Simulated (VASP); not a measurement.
# VCrO4 (a cell with a defect) in VASP: single point with PBEsol+U

Aim: the single point of VCrO4 (a cell with a defect) with PBEsol+U.

Program: VASP 6.6.1. These are calculated values, not measurements. Logs are shortened: lines on timing, memory, paths and dates and some standing lists are left out, and cuts for length are marked.

## 1. The cell of the first run

The cell holds a defect, 48 atoms: a = 10.245 Å, b = 8.210 Å, c = 9.968 Å, α = 67.81°, β = 47.90°, γ = 64.28°.

## 2. Single point, PBEsol+U, collinear spin, ferrimagnetic start

INCAR

```
SYSTEM = VCrO4
PREC = Accurate ; ENCUT = 520
EDIFF = 1E-7 ; ISMEAR = -1
SIGMA = 0.01 ; LREAL = Auto
LASPH = .TRUE. ; NELM = 150
ALGO = Normal ; ISIF = 2
LWAVE = .FALSE. ; LCHARG = .TRUE.
ISPIN = 2 ; MAGMOM = 0 0 0 0 0 0 0 0 3 4 3 3 -3 -3 -3 -3 0 0 0 0 0 0 0 0 0 0 0 0 0 0 0 0 0 0 0 0 0 0 0 0 0 0 0 0 0 0 0 0
LORBIT = 11 ; NUPDOWN = 1.0
LMAXMIX = 4 ; LDAU = .TRUE.
LDAUTYPE = 2 ; LDAUL = 2 2 -1
LDAUU = 4.5 4.5 0 ; LDAUJ = 0 0 0
LDAUPRINT = 1 ; GGA = PS
LELF = .TRUE. ; LVHAR = .TRUE.
NELECT = 393.0 ; NBANDS = 230
```

KPOINTS

```
Automatic mesh
0
G
  1 1 1
  0 0 0
```

POSCAR

```
VCrO4
1.0
    0.0000000000      8.2741084100      6.0410801900
    5.5593697300     -0.0000002300      6.0410805100
    5.5593697300      8.2741086400     -0.0000003200
V Cr O
8 8 32
Direct
    0.0514460000      0.6961130000      0.3040060000
    0.0545570000      0.6935600000      0.8073830000
    0.5532240000      0.1975070000      0.3032160000
    0.5509360000      0.1962370000      0.8053250000
    0.4477820000      0.8035420000      0.1965620000
    0.4454960000      0.8022730000      0.6986700000
    0.9441630000      0.3062190000      0.1945030000
    0.9472730000      0.3036650000      0.6978820000
   -0.0006400000     -0.0001110000      0.0009440000
   -0.0006420000     -0.0001100000      0.5009420000
    0.4993590000      0.4998900000      0.0009430000
    0.4993610000      0.4998890000      0.5009430000
    0.2492020000      0.2501180000      0.2508680000
    0.2498890000      0.2493630000      0.7504450000
    0.7488300000      0.7504170000      0.2514400000
    0.7495180000      0.7496590000      0.7510200000
    0.2586660000      0.9973870000      0.2635140000
    0.2527530000      0.9958940000      0.7691850000
    0.7506190000      0.5011950000      0.2668270000
    0.7521990000      0.4963130000      0.7696850000
    0.2465190000      0.5034640000      0.2322030000
    0.2481020000      0.4985840000      0.7350590000
    0.7459670000      0.0038860000      0.2327010000
    0.7400520000      0.0023910000      0.7383740000
    0.4815420000      0.2672830000      0.4969810000
    0.4812540000      0.2684160000      0.9981440000
    0.9800700000      0.7627230000      0.4976700000
    0.9810870000      0.7666280000      1.0022140000
    0.0176330000      0.2331520000     -0.0003290000
    0.0186470000      0.2370540000      0.5042180000
    0.5174640000      0.7313620000      0.0037440000
    0.5171780000      0.7324970000      0.5049050000
    0.1155720000      0.3489260000      0.1519090000
    0.1174600000      0.3539110000      0.6469970000
    0.6176210000      0.8532440000      0.1475020000
    0.6149870000      0.8527980000      0.6480420000
    0.1014640000      0.8682830000      0.1355070000
    0.1170720000      0.8596070000      0.6408040000
    0.6033130000      0.3677750000      0.1334760000
    0.6064140000      0.3641760000      0.6336850000
    0.3837330000      0.1469790000      0.3538460000
    0.3810980000      0.1465370000      0.8543830000
    0.8812580000      0.6458690000      0.3548880000
    0.8831480000      0.6508500000      0.8499810000
    0.3923080000      0.6356020000      0.3682020000
    0.3954050000      0.6320040000      0.8684100000
    0.8816440000      0.1401720000      0.3610820000
    0.8972570000      0.1314950000      0.8663800000
```

Potentials or basis: VASP PAW PBE potentials, release 64 (V_sv, Cr_pv, O).

The run is started by

```console
$ cat potpaw_PBE.64/V_sv/POTCAR potpaw_PBE.64/Cr_pv/POTCAR potpaw_PBE.64/O/POTCAR > POTCAR
$ mpirun -np 1 vasp_gam > vasp.out
```

OUTCAR:

```text
SYSTEM = VCrO4
   PREC = Accurate
   ENCUT = 520
   EDIFF = 1E-7
   ISMEAR = -1
   LREAL = Auto
   LASPH = .TRUE.
   NELM = 150
   ISIF = 2
   ISPIN = 2
   LORBIT = 11
   NUPDOWN = 1.0
   GGA = PS
   NELECT = 393.0

 ion  position               nearest neighbor table
   1  0.051  0.696  0.304-  43 1.66  37 1.66  27 1.77  21 1.79
   2  0.055  0.694  0.807-  38 1.63  44 1.68  22 1.79  28 1.80
   3  0.553  0.198  0.303-  41 1.65  39 1.66  25 1.78  23 1.78
   4  0.551  0.196  0.805-  40 1.66  42 1.66  24 1.77  26 1.79
   5  0.448  0.804  0.197-  45 1.66  35 1.66  17 1.77  31 1.79
   6  0.445  0.802  0.699-  36 1.65  46 1.66  32 1.78  18 1.78
   7  0.944  0.306  0.195-  47 1.63  33 1.68  19 1.79  29 1.80
   8  0.947  0.304  0.698-  34 1.66  48 1.66  30 1.77  20 1.79
   9  0.999  1.000  0.001-  37 1.97  48 1.97  28 2.00  29 2.00  23 2.00  18 2.00  15 3.02  14 3.02
[... 33 lines left out ...]
  35  0.618  0.853  0.148-   5 1.66  15 1.95
  36  0.615  0.853  0.648-   6 1.65  16 1.97
  37  0.101  0.868  0.136-   1 1.66   9 1.97
  38  0.117  0.860  0.641-   2 1.63  10 2.14
[... 8 lines left out ...]
  47  0.882  0.140  0.361-   7 1.63  10 2.14
  48  0.897  0.131  0.866-   8 1.66   9 1.97

  LATTYP: Found a face centered orthorhombic cell.
 ALAT       =    11.1187394600
 B/A-ratio  =     1.0866484518
 C/A-ratio  =     1.4883177486

  Lattice vectors:

 A1 = (   0.0000000000,   8.2741088700,  -6.0410808300)
 A2 = (   5.5593697300,   8.2741086400,  -0.0000003200)
 A3 = (   5.5593697300,   0.0000002300,  -6.0410805100)

Analysis of symmetry for initial positions (statically):
=====================================================================
 Subroutine PRICEL returns:
 Original cell was already a primitive cell.

 Routine SETGRP: Setting up the symmetry group for a
 face centered orthorhombic supercell.

 Subroutine GETGRP returns: Found  2 space group operations
 (whereof  1 operations were pure point group operations)
 out of a pool of  8 trial point group operations.

The static configuration has the point symmetry C_1 .
 The point group associated with its full space group is S_2 .

Analysis of symmetry for dynamics (positions and initial velocities):
=====================================================================
 Subroutine PRICEL returns:
 Original cell was already a primitive cell.

 Routine SETGRP: Setting up the symmetry group for a
 face centered orthorhombic supercell.

 Subroutine GETGRP returns: Found  2 space group operations
[... 760 lines left out ...]
  ---------------------------------------------------
  ext. energy  EPLUGINS =         0.00000000
  ---------------------------------------------------
  free energy    TOTEN  =      -366.15287143 eV

  energy without entropy =     -366.15287143  energy(sigma->0) =     -366.15287143

 E-fermi :   3.0222     XC(G=0): -10.9256

 val. band max:        4.8076474492   @ k =   0.0000   0.0000   0.0000
 cond. band min:       5.5172734600   @ k =   0.0000   0.0000   0.0000
 fundamental gap:      0.7096260108
 Fermi energy:         5.0840821293

 spin component 1

 k-point     1 :       0.0000    0.0000    0.0000
  band No.  band energies     occupation
      1     -61.8118      1.00000
      2     -61.8117      1.00000
      3     -61.7062      1.00000
      4     -61.7059      1.00000
      5     -61.7000      1.00000
      6     -61.6997      1.00000
[... 200 lines left out ...]
    207       6.1981      0.00000
    208       6.2250      0.00000
 Fermi energy:         3.0222414160

 spin component 2

 k-point     1 :       0.0000    0.0000    0.0000
  band No.  band energies     occupation
      1     -61.8046      1.00000
      2     -61.8044      1.00000
      3     -61.6914      1.00000
      4     -61.6911      1.00000
      5     -61.6805      1.00000
      6     -61.6802      1.00000
[... 200 lines left out ...]
    207       6.2320      0.00000
    208       6.2856      0.00000
 [bands above 208 left out]

------------------------ aborting loop because EDIFF is reached ----------------------------------------

  FORCE on cell =-STRESS in cart. coord.  units (eV):
  Direction    XX          YY          ZZ          XY          YZ          ZX
  --------------------------------------------------------------------------------------
  -------------------------------------------------------------------------------------
  Total       29.1765204     27.9851699     31.9603692      0.0082881     -0.0918560     -0.0025151
  in kB       84.1109780     80.6765159     92.1363435      0.0238933     -0.2648054     -0.0072507
  external PRESSURE =      85.6412791 kB  Pullay stress =       0.0000000 kB

 VOLUME and BASIS-vectors are now :
 -----------------------------------------------------------------------------
  energy-cutoff  :      520.00
  volume of cell :      555.77
      direct lattice vectors                 reciprocal lattice vectors
     0.000000000  8.274108410  6.041080190    -0.089938253  0.060429473  0.082766653
     5.559369730 -0.000000230  6.041080510     0.089938253 -0.060429467  0.082766648
     5.559369730  8.274108640 -0.000000320     0.089938253  0.060429467 -0.082766648

 POSITION                                       TOTAL-FORCE (eV/Angst)
 -----------------------------------------------------------------------------------
      5.56003      2.94105      4.51606        -0.001492      0.492509      0.001826
      8.34430      7.13179      4.51943         0.075484      0.444379     -0.048165
      2.78370      7.08628      4.53523        -0.075018      0.440892      0.041052
      5.56805     11.22185      4.51373         0.004293      0.566958     -0.164635
      5.55995      5.33137      7.55935        -0.004293     -0.566958      0.164635
      8.34430      9.46695      7.53787         0.075018     -0.440892     -0.041052
[... 40 lines left out ...]
      2.78666     10.28245      6.17287         0.005793      0.380193     -0.614786
      5.54756     14.59252      6.21477        -0.012724      0.325845     -0.614490
 -----------------------------------------------------------------------------------
    total drift:                                0.089073      0.260248     -0.137015

  FREE ENERGIE OF THE ION-ELECTRON SYSTEM (eV)
  ---------------------------------------------------
  free  energy   TOTEN  =      -366.1528714330 eV

  energy  without entropy=     -366.1528714330  energy(sigma->0) =     -366.15287143

 total charge

# of ion       s       p       d       tot
------------------------------------------
    1        2.425   6.466   3.210  12.101
    2        2.422   6.461   3.243  12.126
    3        2.425   6.466   3.215  12.107
    4        2.425   6.466   3.211  12.102
    5        2.425   6.466   3.211  12.102
    6        2.425   6.466   3.215  12.107
[... 40 lines left out ...]
   47        1.595   3.410   0.000   5.005
   48        1.584   3.448   0.000   5.032
--------------------------------------------------
tot         72.030 213.505  57.532 343.066

 magnetization (x)

# of ion       s       p       d       tot
------------------------------------------
    1        0.000   0.000   0.018   0.019
    2        0.001   0.001   0.120   0.123
    3        0.000   0.000   0.007   0.007
    4        0.000   0.000   0.013   0.014
    5        0.000   0.000   0.013   0.014
    6        0.000   0.000   0.007   0.007
[... 40 lines left out ...]
   47        0.002  -0.058   0.000  -0.056
   48       -0.002  -0.028   0.000  -0.029
--------------------------------------------------
tot          0.034  -0.136   1.042   0.939
```

Run time: 16 min. Hardware: 1 thread of AMD EPYC 7R43 (Zen 3), shared host; peak memory 1.1 GiB.

What came out:

| Property | Result |
| --- | --- |
| Free energy | -366.1529 eV |
| Largest force | 1.016 eV/Å |
| Net moment | 1.00 μB per cell |
| Site moments | V +0.02, +0.12, +0.01 (each value once); Cr +2.92, +3.56, +2.94, -2.89, -2.91 (each value once); O -0.01, -0.00, +0.03, -0.03, -0.06 (each value once) μB |
| Valence electrons inside the program's atomic spheres | V 12.10, 12.13, 12.11 (each value once); Cr 10.60, 10.57, 10.55, 10.61, 10.62 (each value once); O 5.05, 5.06, 5.04, 5.03, 5.00 (each value once) |

Forces on the atoms (eV/Å):
```
V   -0.001  0.493  0.002
V    0.075  0.444 -0.048
V   -0.075  0.441  0.041
V    0.004  0.567 -0.165
V   -0.004 -0.567  0.165
V    0.075 -0.441 -0.041
V   -0.075 -0.444  0.048
V    0.001 -0.493 -0.002
Cr   0.000  0.000  0.000
Cr   0.000  0.000  0.000
Cr   0.000  0.000  0.000
Cr   0.000  0.000  0.000
Cr   0.025 -0.001 -0.026
Cr   0.015 -0.036 -0.056
Cr  -0.015  0.036  0.056
Cr  -0.025  0.001  0.026
O    0.140 -0.157  0.054
O    0.209 -0.178  0.024
O    0.388 -0.264 -0.122
O    0.241 -0.204 -0.015
O   -0.241  0.204  0.015
O   -0.388  0.264  0.122
O   -0.209  0.178 -0.024
O   -0.140  0.157 -0.054
O    0.363  0.248  0.089
O    0.188  0.176  0.011
O    0.199  0.185 -0.046
O    0.240  0.198  0.002
O   -0.240 -0.198 -0.002
O   -0.199 -0.185  0.046
O   -0.188 -0.176 -0.011
O   -0.363 -0.248 -0.089
O   -0.002  0.377  0.559
O   -0.008  0.356  0.619
O    0.008  0.271  0.546
O    0.001  0.314  0.587
O    0.013 -0.326  0.614
O   -0.006 -0.380  0.615
O    0.000 -0.304  0.563
O   -0.017 -0.692  0.744
O   -0.001 -0.314 -0.587
O   -0.008 -0.271 -0.546
O    0.008 -0.356 -0.619
O    0.002 -0.377 -0.559
O    0.017  0.692 -0.744
O    0.000  0.304 -0.563
O    0.006  0.380 -0.615
O   -0.013  0.326 -0.614
```

Eigenvalues of the final occupation matrices:
```csv
site,spin,trace,eigenvalues
site 1 d,1,1.64,0.23 0.24 0.34 0.38 0.45
site 1 d,2,1.62,0.23 0.24 0.34 0.37 0.45
site 2 d,1,1.71,0.24 0.27 0.32 0.40 0.48
site 2 d,2,1.59,0.22 0.23 0.32 0.36 0.46
site 3 d,1,1.64,0.23 0.24 0.34 0.37 0.46
site 3 d,2,1.63,0.23 0.24 0.33 0.37 0.46
site 4 d,1,1.64,0.23 0.24 0.34 0.38 0.45
site 4 d,2,1.62,0.23 0.24 0.34 0.37 0.45
site 5 d,1,1.64,0.23 0.24 0.34 0.38 0.45
site 5 d,2,1.62,0.23 0.24 0.34 0.37 0.45
site 6 d,1,1.64,0.23 0.24 0.34 0.37 0.46
site 6 d,2,1.63,0.23 0.24 0.33 0.37 0.46
```

Caveat: the k points lie up to 0.86 Å⁻¹ apart, too coarse for converged energies, forces and pressures; the cell carries a net charge on a neutralising background, which shifts energy and pressure; the cell is charged against a uniform background, so pressure and absolute levels hang on convention; the PAW data sets were made with another functional, which shifts forces and pressure a little; the total moment is fixed, so each spin has its own Fermi level and the state may be an excited one. The state reached can hang on the start; a lower one may exist.
